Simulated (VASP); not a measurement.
# TaTlO3 (Pm-3m) in VASP: dielectric tensor with PBEsol

Aim: the dielectric tensor of TaTlO3 with PBEsol.

Program: VASP 6.6.1. These are calculated values, not measurements. Logs are shortened: lines on timing, memory, paths and dates and some standing lists are left out, and cuts for length are marked.

## (1) The cell of the first run

The structure is cubic, space group Pm-3m (No. 221). The conventional cell has a = 4.083 Å, b = 4.083 Å, c = 4.083 Å, α = 90.00°, β = 90.00°, γ = 90.00°. Within 2.7 Å of Ta (site symmetry m-3m) lie 6 O at 2.04 Å. Tl (site symmetry m-3m) has 12 O at 2.89 Å and 8 Ta at 3.54 Å within 3.8 Å. O (site symmetry 4/mmm) has 2 Ta at 2.04 Å within 2.7 Å.

## (2) Dielectric tensor, PBEsol

INCAR

```
SYSTEM = TaTlO3
PREC = Accurate
ENCUT = 520
EDIFF = 1E-8
ISMEAR = 0
SIGMA = 0.01
LREAL = .FALSE.
LASPH = .TRUE.
NELM = 60
ALGO = Normal
ISIF = 2
LWAVE = .FALSE.
LCHARG = .FALSE.
GGA = PS
LEPSILON = .TRUE.
```

KPOINTS

```
Automatic mesh
0
G
  4 4 4
  0 0 0
```

POSCAR

```
TaTlO3
1.0
    4.0828480000      0.0000000000      0.0000000000
    0.0000000000      4.0828480000      0.0000000000
    0.0000000000      0.0000000000      4.0828480000
Ta Tl O
1 1 3
Direct
    0.5000000000      0.5000000000      0.5000000000
    0.0000000000      0.0000000000      0.0000000000
    0.5000000000      0.5000000000      0.0000000000
    0.5000000000      0.0000000000      0.5000000000
    0.0000000000      0.5000000000      0.5000000000
```

Potentials or basis: VASP PAW PBE potentials, release 64 (Ta_pv, Tl_d, O).

Run with:

```sh
> cat potpaw_PBE.64/Ta_pv/POTCAR potpaw_PBE.64/Tl_d/POTCAR potpaw_PBE.64/O/POTCAR > POTCAR
> mpirun -np 1 vasp_std > vasp.out
```

OUTCAR:

```text
SYSTEM = TaTlO3
   PREC = Accurate
   ENCUT = 520
   EDIFF = 1E-8
   ISMEAR = 0
   LREAL = .FALSE.
   LASPH = .TRUE.
   NELM = 60
   ISIF = 2
   GGA = PS
   LEPSILON = .TRUE.

 ion  position               nearest neighbor table
   1  0.500  0.500  0.500-   3 2.04   4 2.04   5 2.04   3 2.04   4 2.04   5 2.04   2 3.54   2 3.54
                             2 3.54   2 3.54   2 3.54   2 3.54   2 3.54   2 3.54
   2  0.000  0.000  0.000-   3 2.89   4 2.89   5 2.89   4 2.89   5 2.89   3 2.89   5 2.89   5 2.89
                             3 2.89   4 2.89   4 2.89   3 2.89   1 3.54   1 3.54   1 3.54   1 3.54
   3  0.500  0.500  0.000-   1 2.04   1 2.04   2 2.89   2 2.89   2 2.89   2 2.89
   4  0.500  0.000  0.500-   1 2.04   1 2.04   2 2.89   2 2.89   2 2.89   2 2.89
   5  0.000  0.500  0.500-   1 2.04   1 2.04   2 2.89   2 2.89   2 2.89   2 2.89

  LATTYP: Found a simple cubic cell.
 ALAT       =     4.0828480000

  Lattice vectors:

 A1 = (   4.0828480000,   0.0000000000,   0.0000000000)
 A2 = (   0.0000000000,   4.0828480000,   0.0000000000)
 A3 = (   0.0000000000,   0.0000000000,   4.0828480000)

Analysis of symmetry for initial positions (statically):
=====================================================================
 Subroutine PRICEL returns:
 Original cell was already a primitive cell.

 Routine SETGRP: Setting up the symmetry group for a
 simple cubic supercell.

 Subroutine GETGRP returns: Found 48 space group operations
 (whereof 48 operations were pure point group operations)
 out of a pool of 48 trial point group operations.

The static configuration has the point symmetry O_h .

Analysis of symmetry for dynamics (positions and initial velocities):
=====================================================================
 Subroutine PRICEL returns:
 Original cell was already a primitive cell.

 Routine SETGRP: Setting up the symmetry group for a
 simple cubic supercell.

 Subroutine GETGRP returns: Found 48 space group operations
 (whereof 48 operations were pure point group operations)
 out of a pool of 48 trial point group operations.

The dynamic configuration has the point symmetry O_h .

 Subroutine INISYM returns: Found 48 space group operations
 (whereof 48 operations are pure point group operations),
 and found     1 'primitive' translations

----------------------------------------------------------------------------------------

                                     Primitive cell

  volume of cell :      68.0596

  direct lattice vectors                    reciprocal lattice vectors
     4.082848000  0.000000000  0.000000000     0.244927071  0.000000000  0.000000000
     0.000000000  4.082848000  0.000000000     0.000000000  0.244927071  0.000000000
     0.000000000  0.000000000  4.082848000     0.000000000  0.000000000  0.244927071

  length of vectors
     4.082848000  4.082848000  4.082848000     0.244927071  0.244927071  0.244927071

  position of ions in fractional coordinates (direct lattice)
     0.500000000  0.500000000  0.500000000
     0.000000000  0.000000000  0.000000000
     0.500000000  0.500000000  0.000000000
     0.500000000  0.000000000  0.500000000
     0.000000000  0.500000000  0.500000000

  ion indices of the primitive-cell ions
   primitive index   ion index
                 1           1
                 2           2
                 3           3
                 4           4
                 5           5

----------------------------------------------------------------------------------------

 KPOINTS: Automatic mesh

Automatic generation of k-mesh.
 Grid dimensions read from file:
 generate k-points for:    4    4    4

 Generating k-lattice:

  Cartesian coordinates                     Fractional coordinates (reciprocal lattice)
     0.061231768  0.000000000  0.000000000     0.250000000  0.000000000  0.000000000
[... 78 lines left out ...]
  volume of cell :       68.06
 maximum number of plane-waves:      1856
   NGX = 15   NGY = 15   NGZ = 15

--------------------------------------- Ionic step        1  -------------------------------------------

 number of electron      41.9999977 magnetization

 E-fermi :   4.9185     XC(G=0): -11.5149

 val. band max:        4.7729034106   @ k =   0.5000   0.0000   0.0000
 cond. band min:       5.4128183526   @ k =   0.5000   0.0000   0.0000
 fundamental gap:      0.6399149419
 Fermi energy:         4.9184866908

 k-point     1 :       0.0000    0.0000    0.0000
  band No.  band energies     occupation
      1     -30.9943      2.00000
      2     -30.9943      2.00000
      3     -30.9943      2.00000
      4     -14.0425      2.00000
      5     -13.1906      2.00000
      6     -13.1906      2.00000
[... 269 lines left out ...]
     24       9.0906      0.00000
     25      11.4883      0.00000

  FORCE on cell =-STRESS in cart. coord.  units (eV):
  Direction    XX          YY          ZZ          XY          YZ          ZX
  --------------------------------------------------------------------------------------
  -------------------------------------------------------------------------------------
  Total       -2.7561915     -2.7561915     -2.7561915     -0.0000000     -0.0000000      0.0000000
  in kB      -64.8829128    -64.8829128    -64.8829128     -0.0000000     -0.0000000      0.0000000
  external PRESSURE =     -64.8829128 kB  Pullay stress =       0.0000000 kB

 VOLUME and BASIS-vectors are now :
 -----------------------------------------------------------------------------
  energy-cutoff  :      520.00
  volume of cell :       68.06
      direct lattice vectors                 reciprocal lattice vectors
     4.082848000  0.000000000  0.000000000     0.244927071  0.000000000  0.000000000
     0.000000000  4.082848000  0.000000000     0.000000000  0.244927071  0.000000000
     0.000000000  0.000000000  4.082848000     0.000000000  0.000000000  0.244927071

 POSITION                                       TOTAL-FORCE (eV/Angst)
 -----------------------------------------------------------------------------------
      2.04142      2.04142      2.04142         0.000000      0.000000      0.000000
      0.00000      0.00000      0.00000         0.000000      0.000000      0.000000
      2.04142      2.04142      0.00000         0.000000      0.000000      0.000000
      2.04142      0.00000      2.04142         0.000000      0.000000      0.000000
      0.00000      2.04142      2.04142         0.000000      0.000000      0.000000
 -----------------------------------------------------------------------------------
    total drift:                                0.000000      0.000000     -0.000000

  FREE ENERGIE OF THE ION-ELECTRON SYSTEM (eV)
  ---------------------------------------------------
  free  energy   TOTEN  =       -41.7962241557 eV

  energy  without entropy=      -41.7962241557  energy(sigma->0) =      -41.79622416

 HEAD OF MICROSCOPIC STATIC DIELECTRIC TENSOR (INDEPENDENT PARTICLE, excluding Hartree and local field effects)
 ------------------------------------------------------
           8.663765    -0.000000     0.000000
           0.000000     8.663765    -0.000000
          -0.000000     0.000000     8.663765
 ------------------------------------------------------

 Free energy of the ion-electron system (eV)
  ---------------------------------------------------
  ---------------------------------------------------
  free energy    TOTEN  =        -1.42925800 eV

  energy without entropy =       -1.42925800

------------------------ aborting loop because EDIFF is reached ----------------------------------------

--------------------------------------- Ionic step        2  -------------------------------------------

------------------------ aborting loop because EDIFF is reached ----------------------------------------

--------------------------------------- Ionic step        3  -------------------------------------------

 Free energy of the ion-electron system (eV)
  ---------------------------------------------------
  ---------------------------------------------------
  free energy    TOTEN  =        -1.42925798 eV

  energy without entropy =       -1.42925798

------------------------ aborting loop because EDIFF is reached ----------------------------------------

 PIEZOELECTRIC TENSOR FIELD DIRECTION 3  (e Angst)
 -----------------------------------------------------------------------------
     0.00498  0.00000  0.00000           ( -0.00005  0.00000  0.00000)
     0.00000  0.00498 -0.00000           (  0.00000 -0.00005  0.00000)
    -0.00000 -0.00000 -0.00874           (  0.00000  0.00000 -0.00001)

 PIEZOELECTRIC TENSOR FIELD DIRECTION 3  (C/m^2)
 -----------------------------------------------------------------------------
     0.00117  0.00000  0.00000
     0.00000  0.00117 -0.00000
    -0.00000 -0.00000 -0.00206

 MACROSCOPIC STATIC DIELECTRIC TENSOR (including local field effects in DFT)
 ------------------------------------------------------
           8.223453    -0.000000     0.000000
           0.000000     8.223453    -0.000000
          -0.000000    -0.000000     8.223453
 ------------------------------------------------------

 PIEZOELECTRIC TENSOR (including local field effects)  for field in x, y, z        (e  Angst)
          XX          YY          ZZ          XY          YZ          ZX
  --------------------------------------------------------------------------------
  x     0.00000     0.00000     0.00000     0.00000     0.00000     0.00000
  y     0.00000     0.00000     0.00000     0.00000     0.00000     0.00000
  z     0.00000     0.00000     0.00000     0.00000     0.00000     0.00000

 PIEZOELECTRIC TENSOR (including local field effects)  for field in x, y, z        (C/m^2)
          XX          YY          ZZ          XY          YZ          ZX
  --------------------------------------------------------------------------------
  x     0.00000     0.00000     0.00000     0.00000     0.00000     0.00000
  y     0.00000     0.00000     0.00000     0.00000     0.00000     0.00000
  z     0.00000     0.00000     0.00000     0.00000     0.00000     0.00000

 BORN EFFECTIVE CHARGES (including local field effects) (in |e|, cummulative output)
 ---------------------------------------------------------------------------------
 ion    1
    1     9.45893    -0.00000    -0.00000
    2    -0.00000     9.45893    -0.00000
    3     0.00000    -0.00000     9.45893
 ion    2
    1     2.16785     0.00000     0.00000
    2    -0.00000     2.16785     0.00000
    3     0.00000     0.00000     2.16785
 ion    3
    1    -2.18233     0.00000     0.00000
    2     0.00000    -2.18233     0.00000
    3    -0.00000    -0.00000    -7.26211
 ion    4
    1    -2.18233    -0.00000    -0.00000
    2     0.00000    -7.26211     0.00000
    3    -0.00000     0.00000    -2.18233
 ion    5
    1    -7.26211     0.00000     0.00000
    2    -0.00000    -2.18233    -0.00000
    3    -0.00000     0.00000    -2.18233
```

Wall time 4.5 min (1 thread of Intel Xeon 8259CL, shared host); peak memory 0.24 GiB.

Results:

* Band gap on the k mesh: 0.64 eV
* Electronic dielectric tensor (diagonal): 8.22
* Born charges (mean of the diagonal): Ta +9.46; Tl +2.17; O -3.88 e

Electronic dielectric tensor:
```
8.22 0.00 0.00
0.00 8.22 0.00
0.00 0.00 8.22
```

Born effective charge tensors (e):
atom 1, Ta
```
9.46 0.00 0.00
0.00 9.46 0.00
0.00 0.00 9.46
```
atom 2, Tl
```
2.17 0.00 0.00
0.00 2.17 0.00
0.00 0.00 2.17
```
atom 3, O
```
-2.18  0.00  0.00
 0.00 -2.18  0.00
 0.00  0.00 -7.26
```
atom 4, O
```
-2.18  0.00  0.00
 0.00 -7.26  0.00
 0.00  0.00 -2.18
```
atom 5, O
```
-7.26  0.00  0.00
 0.00 -2.18  0.00
 0.00  0.00 -2.18
```

Caveat: the gap is small at this level, which inflates the dielectric constant; the PAW data sets were made with another functional, which shifts forces and pressure a little; spin-orbit coupling is left out, which moves the levels of the heavy elements. A k mesh can miss the band edges.
